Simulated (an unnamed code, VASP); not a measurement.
# Cross-check of PbO between VASP and the unnamed code

One calculation is typed for both programs; each brings its own data sets. How far apart do they land? The cell is taken from a series of runs on this material, whose earlier steps may have relaxed, scaled, displaced or heated it; both programs get it as it stands.

Method: plane waves, with VASP 6.6.1 beside it; PBEsol, in the unnamed code.

### Step 1. Set-up

It takes space group P4/nmm (No. 129, tetragonal). Conventional cell: a = 3.960 Å, b = 3.960 Å, c = 5.070 Å, α = 90.00°, β = 90.00°, γ = 90.00°. Nearest to Pb lie 4 O at 2.32 Å. Nearest to O lie 4 Pb at 2.32 Å. Farther neighbours and most contacts between anions are not listed.

### Step 2. The unnamed code: single point, PBEsol

The unnamed code runs on its default PAW (the set named soft_2) files.

A single point takes one fixed geometry, so differences don't come from the geometry; what else differs is listed under the comparison.

File input.yaml:

```yaml
crystal:
  lattice:
    - [3.96, 0.0, 0.0]
    - [0.0, 3.96, 0.0]
    - [0.0, 0.0, 5.07]
  atoms:
    - { symbol: Pb, position: [0.0, 0.5, 0.238514] }
    - { symbol: Pb, position: [0.5, 0.0, 0.761486] }
    - { symbol: O, position: [0.0, 0.0, 0.0] }
    - { symbol: O, position: [0.5, 0.5, 0.0] }
kpoints:
  mp_grid: { grid: [4, 4, 4] }
hamiltonian:
  xc: pbesol
scf:
  occupations: { method: gaussian, width: 0.1 }
output:
  forces: true
  stress: true
  eigenvalues: true
```

On the command line:

```sh
dft run input.yaml --threads 4 --pin off --max-ram 16384MiB --backend cpu --events-out ev --progress --plain --runs-dir out
```

Numbers of over 12 decimals in the logs are rounded to 6 here.

Output:

```text
Engine: dft, x86_64-unknown-linux-gnu
Pseudopotentials: kind: paw
Pseudopotential: Pb, paw, valence charge 14, recommended cutoff 420 eV (normal), Pb.paw
Pseudopotential: O, paw, valence charge 6, recommended cutoff 420 eV (normal), O.paw
Functional definition: PBEsol
  exchange = pbesol_x
  correlation = pbesol_c
Crystal: 4 atoms, lattice volume = 79.506 Å³
Basis set: ecut = 420 eV, 1577 PW (Γ), exchange–correlation on 54×54×72 points (8 copies of the dense FFT grid, shifted against one another)
Bands: 24, of which v1, the nominal top of the filled ones, is band 20 counted from 1 (19 counted from 0)
Symmetry: 16 space group operations
Space group: P4/nmm (ITA 129), of the structure as read, at distance tolerance 4.3e-5 Å
k-points: 18 of 64
Non-local potential: Pb, projectors of the file, l = 0: 2, l = 1: 2, l = 2: 2, l = 3: 2
Non-local potential: O, projectors of the file, l = 0: 2, l = 1: 2, l = 2: 1
PAW form: soft (Blöchl's): semilocal exchange-correlation on the pseudo side does not see the compensation charge
PAW frozen core: Pb, regenerated for the run's functional, and the local potential with it (the file was generated under x = pbe(κ = 0.804, μ = 0.219515), c = pbe(β = 0.066725))
PAW frozen core: O, regenerated for the run's functional, and the local potential with it (the file was generated under x = pbe(κ = 0.804, μ = 0.219515), c = pbe(β = 0.066725))
PAW one-centre angular grid: Pb, 590 points (default); XC on 64 Gauss nodes
PAW one-centre angular grid: O, 110 points (default); XC on 64 Gauss nodes
Initial density: superposition of atomic densities (neutral atoms: chi_scale 0, normalization atom), corrected by the library's trained network
Initial wavefunctions: pseudopotential atomic-orbital guess
Functional: x = pbesol(κ = 0.804, μ = 0.123457), c = pbesol(β = 0.046)
SCF iter   1: F=—  HF=-24630.922077 eV  |F-HF|=—  |Δ(HF+E_count)|=         —  Δρ=1.31e-2  dr2=1.34e-1  ethr=1.77e-3  ⟨swp⟩=5.8  Hψ=1923  notcnv=0
preconditioner: auto → Resta (q_TF=auto, 2.433 Å⁻¹)  ε∞=4.0  [insulator: Δε(μ)=0.919 eV  Ē_g=15.193 eV  σ=0.100 eV  W_gap=1.00  n_scr=18 (ndim 8)  ℏωp=26.3 eV  f_vac=0.037  D(μ)=0.00/eV (n_scr^D=0)  ε∞_Penn≈4.0]
SCF iter   2: F=—  HF=-24630.901531 eV  |F-HF|=—  |Δ(HF+E_count)|=   2.05e-2  Δρ=5.73e-3  dr2=2.30e-2  ethr=3.35e-4  ⟨swp⟩=2.1  Hψ=755  notcnv=0
SCF iter   3: F=—  HF=-24630.896845 eV  |F-HF|=—  |Δ(HF+E_count)|=   4.69e-3  Δρ=9.11e-4  dr2=5.17e-4  ethr=5.76e-5  ⟨swp⟩=2.0  Hψ=545  notcnv=0
SCF iter   4: F=—  HF=-24630.896837 eV  |F-HF|=—  |Δ(HF+E_count)|=   8.30e-6  Δρ=2.40e-4  dr2=5.09e-5  ethr=1.29e-6  ⟨swp⟩=2.1  Hψ=749  notcnv=0
SCF iter   5: F=—  HF=-24630.896817 eV  |F-HF|=—  |Δ(HF+E_count)|=   1.92e-5  Δρ=5.29e-5  dr2=3.40e-6  ethr=1.27e-7  ⟨swp⟩=2.0  Hψ=564  notcnv=0
SCF iter   6: F=—  HF=-24630.896819 eV  |F-HF|=—  |Δ(HF+E_count)|=   1.08e-6  Δρ=2.27e-5  dr2=6.78e-7  ethr=8.50e-9  ⟨swp⟩=2.4  Hψ=600  notcnv=0
SCF iter   7: F=-24630.896819 eV  HF=-24630.896819 eV  |F-HF|=4.36e-9  |Δ(HF+E_count)|=   1.75e-7  Δρ=3.22e-6  dr2=7.85e-9  ethr=2.50e-10  ⟨swp⟩=5.1  Hψ=2196  notcnv=0
SCF 1 converged in 7 iterations: F = -24630.896819 eV  dr2 = 7.85e-9
  greatest PAW one-centre occupation: 0.983 electrons in one spin orbital (limit 2), on the Pb atom at site 1 (counted from 0), in its partial waves of l = 2
SCF converged after 7 iterations
Free energy (F): -24630.896819 eV
Harris-Foulkes:  -24630.896819 eV  (|F-HF|=4.36e-9)
Internal energy: -24630.896819 eV  (E = F + TS)
E sigma→0 (E₀):  -24630.896819 eV
Fermi energy:    8.934221 eV
--- Per-component energies (eV) ---
  E_band       = -108.682187
  E_kinetic    = 926.597590
  E_local      = -3116.617616  (includes V_loc(G=0)·N_el)
  E_nonlocal   = 802.931774
  E_hartree    = 1237.111670
  E_xc         = -582.743478
  E_vxc        = -451.275428  (∫ρ·V_xc dr)
  E_paw        = -20817.680449  (= ΣΔE_a)
  E_vpaw       = -744.548905  (= ΣTr[D̂ρ^β])
  E_aug_tail   = 0.004809  (compensation charges beyond the density's cutoff)
  E_ewald      = -3080.695928
  E_core_change = 0.194809  (= ΣΔE_core)
  E_smearing   = -0.000000  (= −TS)
  E_closure    = -0.000000  (closes the sum)
  Σ components = -24630.896819   (vs F -24630.896819, Δ=0.00e0)
--- Forces (eV/Å), atoms counted from 1 ---
  atom   1  Pb     0.00000000     0.00000000    -0.25966167
  atom   2  Pb     0.00000000     0.00000000     0.25966167
  atom   3  O      0.00000000     0.00000000     0.00000000
  atom   4  O      0.00000000     0.00000000     0.00000000
  max |Σ_I F_I| component: 5.55e-17 eV/Å
--- Stress (GPa, compression-positive) ---
        0.328158       0.000000       0.000000
        0.000000       0.328158       0.000000
        0.000000       0.000000      -0.834213
  P = ⅓ Tr σ = -0.0593 GPa (-0.593 kbar)
--- Band table (eV; the first three rows and the last of 18) ---
  k-point 0: bands = [... 16 lower, 6.6693, 6.7888, 6.7888, 8.4040, 10.7300, 13.8071, 13.9618, 13.9618]
  k-point 1: bands = [... 16 lower, 6.6509, 6.7757, 6.7757, 7.9889, 10.4370, 12.8836, 12.8836, 13.3730]
  k-point 2: bands = [... 16 lower, 6.6329, 6.7601, 6.7601, 7.3228, 10.3952, 12.3271, 12.3271, 12.6680]
  k-point 17: bands = [... 16 lower, 6.0911, 6.0911, 7.4034, 7.4034, 11.7163, 11.7163, 12.9860, 12.9860]
```

Wall time 3.4 s (4 threads of AMD EPYC 7571, shared host); peak memory 0.41 GiB.

In the SCF lines HF is the Harris–Foulkes energy and dr2 the Hartree energy of the density residual, in eV; the loop may stop once dr2 is under the threshold and the program's other checks hold. Hψ counts applications of the Hamiltonian.

The run ends at a pressure of -0.06 GPa, with forces up to 0.26 eV/Å.

### Step 3. VASP: single point, PBEsol

The same cell, functional, mesh and smearing now go to VASP, with its own data sets.

Lines of VASP's logs that name or quote its potential files are left out.

File INCAR:

```
PREC = Accurate
ENCUT = 520
EDIFF = 1E-6
ISMEAR = 0
SIGMA = 0.1
LREAL = F
LASPH = T
NELM = 100
ALGO = Normal
ISIF = 2
LWAVE = F
LCHARG = T
GGA = PS
LELF = T
LVHAR = T
NBANDS = 28
```

File POSCAR:

```
PbO
1.0
    3.9600000000      0.0000000000      0.0000000000
    0.0000000000      3.9600000000      0.0000000000
    0.0000000000      0.0000000000      5.0700000000
Pb O
2 2
Direct
    0.0000000000      0.5000000000      0.2385140000
    0.5000000000      0.0000000000      0.7614860000
    0.0000000000      0.0000000000      0.0000000000
    0.5000000000      0.5000000000      0.0000000000
```

File KPOINTS:

```
regular mesh
0
Gamma
  4 4 4
```

The projector-augmented-wave data sets are Pb_d and O (PBE family, release 64).

On the command line:

```sh
mpirun -np 1 vasp_std > vasp.out
```

Output:

```text
[banner, memory and clock lines left out]
POSCAR found type information on POSCAR PbO
 POSCAR found :  2 types and       4 ions
|                                                                             |
|                                                                             |
|     You enforced a specific xc type in the INCAR file but a different       |
|     [... a line on the potential file left out ...]
|     I HOPE YOU KNOW WHAT YOU ARE DOING!                                     |
|                                                                             |

 LDA part: xc-table for (Slater+PW92), standard interpolation
 POSCAR, INCAR and KPOINTS ok, starting setup
 FFT: planning ... GRIDC
 FFT: planning ... GRID_SOFT
 FFT: planning ... GRID
 WAVECAR not read
 entering main loop
N       E                     dE             d eps       ncg     rms          rms(c)
DAV:   1     0.460869192841E+03    0.46087E+03   -0.19777E+04  1008   0.170E+03
DAV:   2     0.357900063704E+02   -0.42508E+03   -0.40833E+03  1044   0.450E+02
DAV:   3    -0.241120133507E+02   -0.59902E+02   -0.57831E+02  1244   0.180E+02
DAV:   4    -0.269017018675E+02   -0.27897E+01   -0.27773E+01  1244   0.400E+01
DAV:   5    -0.269825602139E+02   -0.80858E-01   -0.80847E-01  1136   0.737E+00    0.114E+01
DAV:   6    -0.230837415212E+02    0.38988E+01   -0.20818E+01  1488   0.377E+01    0.525E+00
DAV:   7    -0.229109014921E+02    0.17284E+00   -0.25682E+00  1248   0.114E+01    0.243E+00
DAV:   8    -0.228748617416E+02    0.36040E-01   -0.53372E-01  1088   0.465E+00    0.903E-01
DAV:   9    -0.228618122335E+02    0.13050E-01   -0.56295E-02  1584   0.193E+00    0.265E-01
DAV:  10    -0.228626247458E+02   -0.81251E-03   -0.11070E-02  1176   0.684E-01    0.636E-02
DAV:  11    -0.228625789869E+02    0.45759E-04   -0.12355E-03  1644   0.278E-01    0.604E-02
DAV:  12    -0.228625333903E+02    0.45597E-04   -0.20245E-04  1464   0.141E-01    0.147E-02
DAV:  13    -0.228625316453E+02    0.17450E-05   -0.31067E-05  1188   0.370E-02    0.579E-03
DAV:  14    -0.228625311184E+02    0.52690E-06   -0.25313E-06   984   0.152E-02
   1 F= -.22862531E+02 E0= -.22862531E+02  d E =-.186525E-11
```

Hardware: 1 MPI rank of an x86-64 processor (model not recorded), shared host.

From OUTCAR (step 3):

```text
 ion  position               nearest neighbor table
   1  0.000  0.500  0.239-   3 2.32   4 2.32   3 2.32   4 2.32   2 3.70   2 3.70   2 3.70   2 3.70
                             2 3.86   2 3.86   2 3.86   2 3.86
   2  0.500  0.000  0.761-   3 2.32   4 2.32   4 2.32   3 2.32   1 3.70   1 3.70   1 3.70   1 3.70
                             1 3.86   1 3.86   1 3.86   1 3.86
   3  0.000  0.000  0.000-   1 2.32   2 2.32   1 2.32   2 2.32
   4  0.500  0.500  0.000-   1 2.32   2 2.32   2 2.32   1 2.32

----------------------------------------------------------------------------------------

  volume of cell :      79.5057

  direct lattice vectors                    reciprocal lattice vectors
     3.960000000  0.000000000  0.000000000     0.252525253  0.000000000  0.000000000
     0.000000000  3.960000000  0.000000000     0.000000000  0.252525253  0.000000000
     0.000000000  0.000000000  5.070000000     0.000000000  0.000000000  0.197238659

 Following reciprocal coordinates:
            Coordinates               Weight
  0.000000  0.000000  0.000000      1.000000
  0.250000  0.000000  0.000000      4.000000
  0.500000  0.000000  0.000000      2.000000
  0.250000  0.250000  0.000000      4.000000
  0.500000  0.250000  0.000000      4.000000
  0.500000  0.500000  0.000000      1.000000
  0.000000  0.000000  0.250000      2.000000
  0.250000  0.000000  0.250000      8.000000
  0.500000  0.000000  0.250000      4.000000
  0.250000  0.250000  0.250000      8.000000
  0.500000  0.250000  0.250000      8.000000
  0.500000  0.500000  0.250000      2.000000
  0.000000  0.000000  0.500000      1.000000
  0.250000  0.000000  0.500000      4.000000
  0.500000  0.000000  0.500000      2.000000
  0.250000  0.250000  0.500000      4.000000
[...]
15       1.0275      2.00000
     16       1.0275      2.00000
     17       3.0846      2.00000
     18       3.0846      2.00000
     19       3.5229      2.00000
     20       3.5229      2.00000
     21       7.6852      0.00000
     22       7.6852      0.00000
     23      10.0713      0.00000
     24      10.0713      0.00000
     25      12.3426      0.00000
     26      12.3426      0.00000
     27      14.1490      0.00000
     28      14.1490      0.00000

 k-point    12 :       0.5000    0.5000    0.2500
  band No.  band energies     occupation
      1     -12.9606      2.00000
      2     -12.9606      2.00000
      3     -10.8782      2.00000
      4     -10.8782      2.00000
      5     -10.7880      2.00000
      6     -10.7880      2.00000
      7     -10.7731      2.00000
      8     -10.7731      2.00000
      9     -10.7490      2.00000
     10     -10.7490      2.00000
     11      -9.9138      2.00000
     12      -9.9138      2.00000
     13      -3.2474      2.00000
     14      -3.2474      2.00000
     15       1.2559      2.00000
     16       1.2559      2.00000
     17       2.9575      2.00000
     18       2.9575      2.00000
     19       4.0034      2.00000
     20       4.0034      2.00000
     21       6.8960      0.00000
     22       6.8960      0.00000
     23      10.4375      0.00000
     24      10.4375      0.00000
     25      11.3260      0.00000
     26      11.3260      0.00000
     27      14.4211      0.00000
     28      14.4211      0.00000

 k-point    13 :       0.0000    0.0000    0.5000
  band No.  band energies     occupation
      1     -13.3203      2.00000
      2     -12.7468      2.00000
      3     -10.9499      2.00000
      4     -10.9224      2.00000
      5     -10.9224      2.00000
      6     -10.8653      2.00000
      7     -10.8183      2.00000
      8     -10.8183      2.00000
      9     -10.7910      2.00000
     10     -10.7780      2.00000
     11     -10.7573      2.00000
     12      -9.3637      2.00000
     13      -3.7587      2.00000
     14       0.5743      2.00000
     15       0.8731      2.00000
     16       0.8731      2.00000
     17       3.2322      2.00000
     18       3.3589      2.00000
     19       3.3589      2.00000
     20       3.9245      2.00000
     21       6.9681      0.00000
     22       8.9240      0.00000
     23       8.9240      0.00000
     24       9.2651      0.00000
     25      13.6093      0.00000
     26      13.6093      0.00000
     27      13.6278      0.00000
     28      13.6751      0.00000

 k-point    14 :       0.2500    0.0000    0.5000
  band No.  band energies     occupation
      1     -13.2116      2.00000
      2     -12.8125      2.00000
      3     -10.9403      2.00000
      4     -10.9092      2.00000
      5     -10.8992      2.00000
      6     -10.8886      2.00000
      7     -10.8209      2.00000
      8     -10.8022      2.00000
      9     -10.7428      2.00000
     10     -10.7410      2.00000
     11     -10.5910      2.00000
     12      -9.5330      2.00000
     13      -3.4308      2.00000
     14      -0.6448      2.00000
     15       0.6466      2.00000
     16       1.2024      2.00000
     17       2.6376      2.00000
     18       2.9497      2.00000
     19       3.8283      2.00000
     20       3.9686      2.00000
     21       7.2178      0.00000
     22       8.0723      0.00000
     23       9.5605      0.00000
     24      11.5261      0.00000
     25      12.1947      0.00000
     26      13.0972      0.00000
     27      13.7640      0.00000
     28      15.8662      0.00000

------------------------ aborting loop because EDIFF is reached ----------------------------------------

  FORCE on cell =-STRESS in cart. coord.  units (eV):
  Direction    XX          YY          ZZ          XY          YZ          ZX
  --------------------------------------------------------------------------------------
  augment   261.94140   261.94140   259.60280    -0.00000     0.00000    -0.00000
  -------------------------------------------------------------------------------------
  Total        0.2076547      0.2076547     -0.3762616      0.0000000      0.0000000      0.0000000
  in kB        4.1846001      4.1846001     -7.5823208      0.0000000      0.0000000      0.0000000
  external PRESSURE =       0.2622931 kB  Pullay stress =       0.0000000 kB

 VOLUME and BASIS-vectors are now :
 -----------------------------------------------------------------------------
  energy-cutoff  :      520.00
  volume of cell :       79.51
      direct lattice vectors                 reciprocal lattice vectors
     3.960000000  0.000000000  0.000000000     0.252525253  0.000000000  0.000000000
     0.000000000  3.960000000  0.000000000     0.000000000  0.252525253  0.000000000
     0.000000000  0.000000000  5.070000000     0.000000000  0.000000000  0.197238659

 POSITION                                       TOTAL-FORCE (eV/Angst)
 -----------------------------------------------------------------------------------
      0.00000      1.98000      1.20927         0.000000      0.000000     -0.216200
      1.98000      0.00000      3.86073        -0.000000      0.000000      0.216200
      0.00000      0.00000      0.00000         0.000000      0.000000      0.000000
      1.98000      1.98000      0.00000         0.000000     -0.000000      0.000000
 -----------------------------------------------------------------------------------
    total drift:                                0.000000      0.000000     -0.000000

  FREE ENERGIE OF THE ION-ELECTRON SYSTEM (eV)
  ---------------------------------------------------
  free  energy   TOTEN  =       -22.8625311184 eV

  energy  without entropy=      -22.8625311184  energy(sigma->0) =      -22.86253112

[... 4 further parts left out ...]
```

The run ends at a pressure of 0.03 GPa, with forces up to 0.22 eV/Å.

### Step 4. Differences

Known differences besides the potentials themselves: the cutoff is 420 eV in the unnamed code and 520 eV in VASP; the unnamed code makes its cores anew for this functional, VASP keeps those of its PBE data sets. Total energies have different zeros and are not compared.

The two programs side by side:

| quantity | unnamed code | VASP | difference |
| --- | --- | --- | --- |
| pressure (GPa) | -0.06 | 0.03 | -0.09 |
| gap on the k mesh (eV) | 1.067 | 1.074 | -0.007 |

Forces (eV/Å; atoms numbered as in POSCAR):

| atom | unnamed code x, y, z | VASP x, y, z |
| --- | --- | --- |
| Pb1 | 0.000, 0.000, -0.260 | 0.000, 0.000, -0.216 |
| Pb2 | 0.000, 0.000, 0.260 | 0.000, 0.000, 0.216 |
| O3 | 0.000, 0.000, 0.000 | 0.000, 0.000, 0.000 |
| O4 | 0.000, 0.000, 0.000 | 0.000, 0.000, 0.000 |

The forces differ by 18 meV/Å r.m.s., which is 20.1 % of the r.m.s. force of 0.088 eV/Å (both taken over all components). A gap on the mesh is an upper bound, since the band edges may lie between its points; neither run holds spin-orbit coupling, which can move the band edges of a compound of Pb.

### Step 5. Outcome

| Quantity | Value |
| --- | --- |
| r.m.s. force difference (single point, PBEsol) | 18 meV/Å |

In words: The r.m.s. force difference is 18 meV/Å (single point, PBEsol), beyond the 12 meV/Å picked in this series as the mark of a large difference. What causes the difference of the single point, PBEsol pair stays open here. How closely two codes agree says nothing of how well the functional describes the real material.

[Lines on the potential files, build, host, timing and source positions are cut from VASP's logs without a mark.]

[Logs are printed without paths, hosts, clocks, repeated set-up lines and the standing remarks that a program may print on its own settings, such as how far it seeks lower states.]

[Hosts, paths, dates, database ids (printed as entryN), source tags and the programs' standing remarks are cut or masked in the printed files.]

[VASP runs that did not converge can be left out without a line of their own.]
